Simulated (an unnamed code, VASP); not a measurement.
**CoTe2 (Mattagamite): VASP beside the unnamed code**

Aim: how closely do two programs agree when they are given the same cell, functional and k mesh? The structure shown comes from an earlier run, which isn't shown and may have moved the atoms alone.

Main program and level: unnamed code; plane waves, with VASP 6.6.1 beside it; LDA.

## (1) The starting structure

The structure is orthorhombic, space group Pnnm (No. 58). Conventional cell: a = 5.109 Å, b = 6.218 Å, c = 3.865 Å, α = 90.00°, β = 90.00°, γ = 90.00°. Co has 6 Te at 2.51 to 2.53 Å nearest. Nearest to Te lie 3 Co at 2.51 to 2.53 Å and 1 Te at 2.96 Å. Farther neighbours and most contacts between anions are not listed.

## (2) the unnamed code: elastic constants, LDA

The unnamed code runs on its default PAW (the set named soft_2) files.

Elastic constants are differences of stresses under small strains, so they test the stress and the mesh.

The input, input.yaml:

```yaml
crystal:
  lattice:
    - [5.1092383217, 0.0, 0.0]
    - [0.0, 6.2182715073, 0.0]
    - [0.0, 0.0, 3.8653015143]
  atoms:
    - { symbol: Co, position: [0.0, 0.0, 0.0] }
    - { symbol: Co, position: [0.5, 0.5, 0.5] }
    - { symbol: Te, position: [0.2314028712, 0.3565516331, 0.0] }
    - { symbol: Te, position: [0.2685971288, 0.8565516331, 0.5] }
    - { symbol: Te, position: [0.7685971288, 0.6434483669, 0.0] }
    - { symbol: Te, position: [0.7314028712, 0.1434483669, 0.5] }
kpoints:
  mp_grid: { grid: [2, 2, 4] }
hamiltonian:
  xc: lda
scf:
  occupations: { method: methfessel_paxton, width: 0.25 }
output:
  forces: true
  stress: true
  eigenvalues: true
elastic:
  mode: relaxed_ion
  stencil: two_point
  amplitude: 0.01
```

Launch:

```sh
> dft run input.yaml --threads 8 --pin off --max-ram 16384MiB --backend cpu --events-out ev --progress --plain --runs-dir out
```

Numbers of over 12 decimals in the logs are rounded to 6 here.

Output:

```text
Engine: dft, aarch64-unknown-linux-gnu
Pseudopotentials: kind: paw
Pseudopotential: Co, paw, valence charge 17, recommended cutoff 420 eV (normal), Co.paw
Pseudopotential: Te, paw, valence charge 16, recommended cutoff 420 eV (normal), Te.paw
Functional definition: SPW92
  exchange = slater_x
  correlation = pw_c
Crystal: 6 atoms, lattice volume = 122.803 Å³
Basis set: ecut = 420 eV, 2421 PW (Γ)
Bands: 59, of which v1, the nominal top of the filled ones, is band 49 counted from 1 (48 counted from 0)
Symmetry: 8 space group operations
Space group: Pnnm (ITA 58), of the structure as read, at distance tolerance 5.0e-5 Å
k-points: 12 of 16
Non-local potential: Co, projectors of the file, l = 0: 3, l = 1: 2, l = 2: 3, l = 3: 1
Non-local potential: Te, projectors of the file, l = 0: 2, l = 1: 2, l = 2: 2, l = 3: 2
PAW form: soft (Blöchl's): semilocal exchange-correlation on the pseudo side does not see the compensation charge
PAW frozen core: Co, regenerated for the run's functional, and the local potential with it (the file was generated under x = pbe(κ = 0.804, μ = 0.219515), c = pbe(β = 0.066725))
PAW frozen core: Te, regenerated for the run's functional, and the local potential with it (the file was generated under x = pbe(κ = 0.804, μ = 0.219515), c = pbe(β = 0.066725))
PAW one-centre angular grid: Co, 590 points (default); XC on 64 Gauss nodes
PAW one-centre angular grid: Te, 590 points (default); XC on 64 Gauss nodes
Initial density: superposition of atomic densities (neutral atoms: chi_scale 0, normalization atom), corrected by the library's trained network
Initial wavefunctions: pseudopotential atomic-orbital guess
Functional: x = slater, c = lda
SCF iter   1: F=—  HF=-37435.848955 eV  |F-HF|=—  |Δ(HF+E_count)|=         —  Δρ=1.05e-2  dr2=3.72e-2  ethr=1.77e-3  ⟨swp⟩=7.2  Hψ=2660  notcnv=0
preconditioner: auto → Kerker (q_TF=auto, 2.628 Å⁻¹)  [metal: Δε(μ)=0.042 eV  Ē_g=8.188 eV  σ=0.250 eV  W_gap=0.14  n_scr=38 (ndim 8)  ℏωp=21.7 eV  f_vac=0.005  D(μ)=5.27/eV (n_scr^D=42)]
SCF iter   2: F=—  HF=-37435.831945 eV  |F-HF|=—  |Δ(HF+E_count)|=   1.70e-2  S|Δr|=    0.00e0  Δρ=4.62e-3  dr2=9.75e-3  ethr=3.80e-5  ⟨swp⟩=2.4  Hψ=1253  notcnv=0
SCF iter   3: F=—  HF=-37435.828379 eV  |F-HF|=—  |Δ(HF+E_count)|=   3.57e-3  S|Δr|=    0.00e0  Δρ=9.99e-4  dr2=1.14e-3  ethr=9.95e-6  ⟨swp⟩=2.3  Hψ=1278  notcnv=0
SCF iter   4: F=—  HF=-37435.828065 eV  |F-HF|=—  |Δ(HF+E_count)|=   3.14e-4  S|Δr|=    0.00e0  Δρ=2.63e-4  dr2=8.93e-5  ethr=1.16e-6  ⟨swp⟩=2.0  Hψ=869  notcnv=0
SCF iter   5: F=—  HF=-37435.828044 eV  |F-HF|=—  |Δ(HF+E_count)|=   2.09e-5  S|Δr|=    0.00e0  Δρ=1.07e-4  dr2=1.25e-5  ethr=9.11e-8  ⟨swp⟩=2.0  Hψ=893  notcnv=0
SCF iter   6: F=—  HF=-37435.828010 eV  |F-HF|=—  |Δ(HF+E_count)|=   3.44e-5  S|Δr|=    0.00e0  Δρ=3.21e-5  dr2=1.03e-6  ethr=1.27e-8  ⟨swp⟩=2.0  Hψ=928  notcnv=0
SCF iter   7: F=—  HF=-37435.828006 eV  |F-HF|=—  |Δ(HF+E_count)|=   3.61e-6  S|Δr|=    0.00e0  Δρ=9.04e-6  dr2=6.07e-8  ethr=1.05e-9  ⟨swp⟩=2.7  Hψ=1086  notcnv=0
SCF iter   8: F=—  HF=-37435.828006 eV  |F-HF|=—  |Δ(HF+E_count)|=   9.84e-9  S|Δr|=    0.00e0  Δρ=3.11e-6  dr2=8.34e-9  ethr=6.20e-11  ⟨swp⟩=2.0  Hψ=1176  notcnv=0
SCF iter   9: F=—  HF=-37435.828006 eV  |F-HF|=—  |Δ(HF+E_count)|=   1.06e-9  S|Δr|=    0.00e0  Δρ=1.24e-6  dr2=1.29e-9  ethr=8.52e-12  ⟨swp⟩=2.1  Hψ=945  notcnv=0
SCF iter  10: F=—  HF=-37435.828006 eV  |F-HF|=—  |Δ(HF+E_count)|=  2.62e-10  S|Δr|=    0.00e0  Δρ=3.71e-7  dr2=1.32e-10  ethr=1.31e-12  ⟨swp⟩=2.2  Hψ=961  notcnv=0
SCF iter  11: F=—  HF=-37435.828006 eV  |F-HF|=—  |Δ(HF+E_count)|=  3.64e-11  S|Δr|=    0.00e0  Δρ=1.76e-7  dr2=4.54e-11  ethr=1.34e-13 (applied; sched 1.00e-12)  ⟨swp⟩=2.0  Hψ=1214  notcnv=0  defer=2
SCF iter  12: F=—  HF=-37435.828006 eV  |F-HF|=—  |Δ(HF+E_count)|=    0.00e0  S|Δr|=    0.00e0  Δρ=8.54e-8  dr2=5.09e-12  ethr=4.63e-14 (applied; sched 1.00e-12)  ⟨swp⟩=1.5  Hψ=700  notcnv=0  defer=15
SCF iter  13: F=—  HF=-37435.828006 eV  |F-HF|=—  |Δ(HF+E_count)|=  1.46e-11  S|Δr|=    0.00e0  Δρ=2.74e-8  dr2=1.20e-12  ethr=5.19e-15 (applied; sched 1.00e-12)  ⟨swp⟩=2.2  Hψ=1169  notcnv=0  defer=25
SCF iter  14: F=—  HF=-37435.828006 eV  |F-HF|=—  |Δ(HF+E_count)|=  1.46e-11  S|Δr|=    0.00e0  Δρ=1.54e-8  dr2=2.62e-13  ethr=1.22e-15 (applied; sched 1.00e-12)  ⟨swp⟩=1.4  Hψ=715  notcnv=0  defer=25
SCF iter  15: F=-37435.828006 eV  HF=-37435.828006 eV  |F-HF|=0.00e0  |Δ(HF+E_count)|=  7.28e-12  S|Δr|=    0.00e0  Δρ=4.20e-9  dr2=2.31e-14  ethr=1.00e-12  ⟨swp⟩=10.2  Hψ=2716  notcnv=0
SCF 1 converged in 15 iterations: F = -37435.828006 eV  dr2 = 2.31e-14
  greatest PAW one-centre occupation: 1.002 electrons in one spin orbital (limit 2), on the Co atom at site 1 (counted from 0), in its partial waves of l = 1
[...]
SCF iter   1: F=—  HF=-37435.825107 eV  |F-HF|=—  |Δ(HF+E_count)|=         —  Δρ=5.97e-9  dr2=2.45e-14  ethr=1.00e-12  ⟨swp⟩=2.8  Hψ=2898  notcnv=0
SCF iter   2: F=-37435.825107 eV  HF=-37435.825107 eV  |F-HF|=1.46e-11  |Δ(HF+E_count)|=    0.00e0  S|Δr|=    0.00e0  Δρ=2.52e-9  dr2=8.62e-15  ethr=1.00e-12  ⟨swp⟩=4.7  Hψ=2230  notcnv=0
SCF 58 converged in 2 iterations: F = -37435.825107 eV  dr2 = 8.62e-15
SCF converged after 10 iterations
[...]
E_hartree    = 6000.150544
  E_xc         = -816.030156
  E_vxc        = -835.822805  (∫ρ·V_xc dr)
  E_paw        = -20953.803418  (= ΣΔE_a)
  E_vpaw       = -2523.482611  (= ΣTr[D̂ρ^β])
  E_aug_tail   = -0.000812  (compensation charges beyond the density's cutoff)
  E_ewald      = -11646.602089
  E_core_change = 3.551146  (= ΣΔE_core)
  E_smearing   = -0.021109  (= −TS)
  E_closure    = 0.000000  (closes the sum)
  Σ components = -37435.828008   (vs F -37435.828008, Δ=0.00e0)
--- Forces (eV/Å), atoms counted from 1 ---
  atom   1  Co     0.00000000     0.00000000     0.00000000
  atom   2  Co     0.00000000     0.00000000     0.00000000
  atom   3  Te     0.00001315     0.00000200     0.00000000
  atom   4  Te    -0.00001315     0.00000200     0.00000000
  atom   5  Te    -0.00001315    -0.00000200     0.00000000
  atom   6  Te     0.00001315    -0.00000200     0.00000000
  max |Σ_I F_I| component: 3.39e-21 eV/Å
--- Stress (GPa, compression-positive) ---
       -0.014309       0.000000       0.000000
        0.000000       0.005244       0.000000
        0.000000       0.000000      -0.021206
  P = ⅓ Tr σ = -0.0101 GPa (-0.101 kbar)
--- Band table (eV; the first three rows and the last of 12) ---
  k-point 0: bands = [... 45 lower, 12.7589, 12.9885, 13.7417, 13.9172, 15.1723, 15.9165, 16.2151, 16.5472, ... 6 higher]
  k-point 1: bands = [... 45 lower, 12.5433, 13.1185, 13.2013, 14.2342, 14.2476, 14.4268, 15.6355, 15.8319, ... 6 higher]
  k-point 2: bands = [... 45 lower, 12.6645, 12.7178, 12.7178, 14.3687, 14.3687, 14.6507, 14.6507, 14.8610, ... 6 higher]
  k-point 11: bands = [... 45 lower, 12.7124, 12.9418, 12.9418, 14.6881, 14.6881, 14.9912, 14.9912, 15.3724, ... 6 higher]
--- Elastic constants: 6 strain directions × 2 members + reference (group order 8) ---
  dense FFT box of the reference and of every strained cell: 36×45×27
  strains applied: 11, 22, 33, 23, 13, 12; error gains: componentwise 1.00 (the most a stress slope's error grows in a printed constant), spectral 1.00 (1 for all six strains in a standard setting)
  reference relaxed by the batch: 4 steps; max|allowed force component| 3.01e-3 eV/Å at the deck's positions, 1.32e-5 at the last accepted step, 1.31e-5 by the solve of record
  largest displacement 3.1e-4 Å; the constants are those of the deck's cell at these positions:
  atoms:
    - { symbol: Co, position: [0, 0, 0.0] }
    - { symbol: Co, position: [0.5, 0.5, 0.5] }
    - { symbol: Te, position: [0.231397, 0.356601, 0.0] }
    - { symbol: Te, position: [0.268603, 0.856601, 0.5] }
    - { symbol: Te, position: [0.768603, 0.643399, 0.0] }
    - { symbol: Te, position: [0.731397, 0.143399, 0.5] }
  C = ∂σ_k/∂η_j (tension-positive GPa; Voigt order 11 22 33 23 13 12):
       136.013     80.895     75.960      0.000      0.000      0.000
        80.731    209.833     60.513      0.000      0.000      0.000
        76.043     60.465    189.819      0.000      0.000      0.000
         0.000      0.000      0.000     44.726      0.000      0.000
         0.000      0.000      0.000      0.000     55.813      0.000
         0.000      0.000      0.000      0.000      0.000     76.536
  reference stress σ⁰ (GPa):      0.014     -0.005      0.021     -0.000     -0.000     -0.000
  C* (energy form; C + prestress term) asymmetry max|C*_kj − C*_jk| = 1.838e-1 GPa — a small one proves nothing (zero by symmetry where the batch's group is 432, −43m or m−3m); a large one is finite-difference/SCF noise where every solve meets its electron count
  moduli (Voigt/Reuss/Hill, GPa): K = 107.81/105.46/106.64   G = 56.64/52.23/54.43   E = 139.55   ν = 0.282
  mechanically stable: yes (min eigenvalue of sym C = 44.73 GPa)
  strain η (Voigt 11):  stress-route row diagonal C_11 = 136.01 GPa, energy-path curvature d²(F+E_count+ΔE)/dδ²/Ω₀ = 135.19 GPa
         δ    σ_11 (GPa)             F (eV)   n_scf  n_hpsi   n_pw
    -1.000e-2      -1.3681      -37435.8230426       2    5323   2408   relax 3 steps, max|allowed force component| 1.04e-5 eV/Å
     1.000e-2       1.3522      -37435.8228008       2    5542   2444   relax 3 steps, max|allowed force component| 1.75e-5 eV/Å
  strain η (Voigt 22):  stress-route row diagonal C_22 = 209.83 GPa, energy-path curvature d²(F+E_count+ΔE)/dδ²/Ω₀ = 209.52 GPa
         δ    σ_22 (GPa)             F (eV)   n_scf  n_hpsi   n_pw
    -1.000e-2      -2.1772      -37435.8197726       2    5442   2397   relax 3 steps, max|allowed force component| 5.71e-6 eV/Å
     1.000e-2       2.0195      -37435.8201611       2    5470   2456   relax 3 steps, max|allowed force component| 5.69e-6 eV/Å
  strain η (Voigt 33):  stress-route row diagonal C_33 = 189.82 GPa, energy-path curvature d²(F+E_count+ΔE)/dδ²/Ω₀ = 189.45 GPa
         δ    σ_33 (GPa)             F (eV)   n_scf  n_hpsi   n_pw
    -1.000e-2      -1.9244      -37435.8208517       2    5382   2401   relax 3 steps, max|allowed force component| 1.60e-5 eV/Å
     1.000e-2       1.8720      -37435.8206724       2    5401   2468   relax 4 steps, max|allowed force component| 3.63e-7 eV/Å
  strain η (Voigt 23):  stress-route row diagonal C_44 = 44.73 GPa, energy-path curvature d²(F+E_count+ΔE)/dδ²/Ω₀ = 44.57 GPa
         δ    σ_23 (GPa)             F (eV)   n_scf  n_hpsi   n_pw
    -1.000e-2      -0.4473      -37435.8262855       2    5374   2426   relax 3 steps, max|allowed force component| 3.57e-5 eV/Å
     1.000e-2       0.4473      -37435.8262855       2    5357   2426   relax 3 steps, max|allowed force component| 7.32e-6 eV/Å
  strain η (Voigt 13):  stress-route row diagonal C_55 = 55.81 GPa, energy-path curvature d²(F+E_count+ΔE)/dδ²/Ω₀ = 55.83 GPa
         δ    σ_13 (GPa)             F (eV)   n_scf  n_hpsi   n_pw
    -1.000e-2      -0.5581      -37435.8258899       2    5453   2424   relax 4 steps, max|allowed force component| 4.07e-7 eV/Å
     1.000e-2       0.5581      -37435.8258899       2    5398   2424   relax 3 steps, max|allowed force component| 1.22e-5 eV/Å
  strain η (Voigt 12):  stress-route row diagonal C_66 = 76.54 GPa, energy-path curvature d²(F+E_count+ΔE)/dδ²/Ω₀ = 76.47 GPa
         δ    σ_12 (GPa)             F (eV)   n_scf  n_hpsi   n_pw
    -1.000e-2      -0.7654      -37435.8251070       2    5339   2420   relax 5 steps, max|allowed force component| 1.24e-5 eV/Å
     1.000e-2       0.7654      -37435.8251069       2    5348   2420   relax 4 steps, max|allowed force component| 1.86e-5 eV/Å
[key lines of the parts left out:]
Free energy (F): -37435.828008 eV
Fermi energy:    14.234931 eV
```

Run time: 48 s. Hardware: 8 threads of Arm Neoverse V1, shared host; peak memory 0.69 GiB.

In the SCF lines HF is the Harris–Foulkes energy and dr2 the Hartree energy of the density residual, in eV; the loop may stop once dr2 is under the threshold and the program's other checks hold. Hψ counts applications of the Hamiltonian.

(Continued in part 2 of 2.)

[Lines on the potential files, build, host, timing and source positions are cut from VASP's logs without a mark.]

[Logs are printed without paths, hosts, clocks, repeated set-up lines and the standing remarks that a program may print on its own settings, such as how far it seeks lower states.]

[Hosts, paths, dates, database ids (printed as entryN), source tags and the programs' standing remarks are cut or masked in the printed files.]

[VASP runs that did not converge can be left out without a line of their own.]
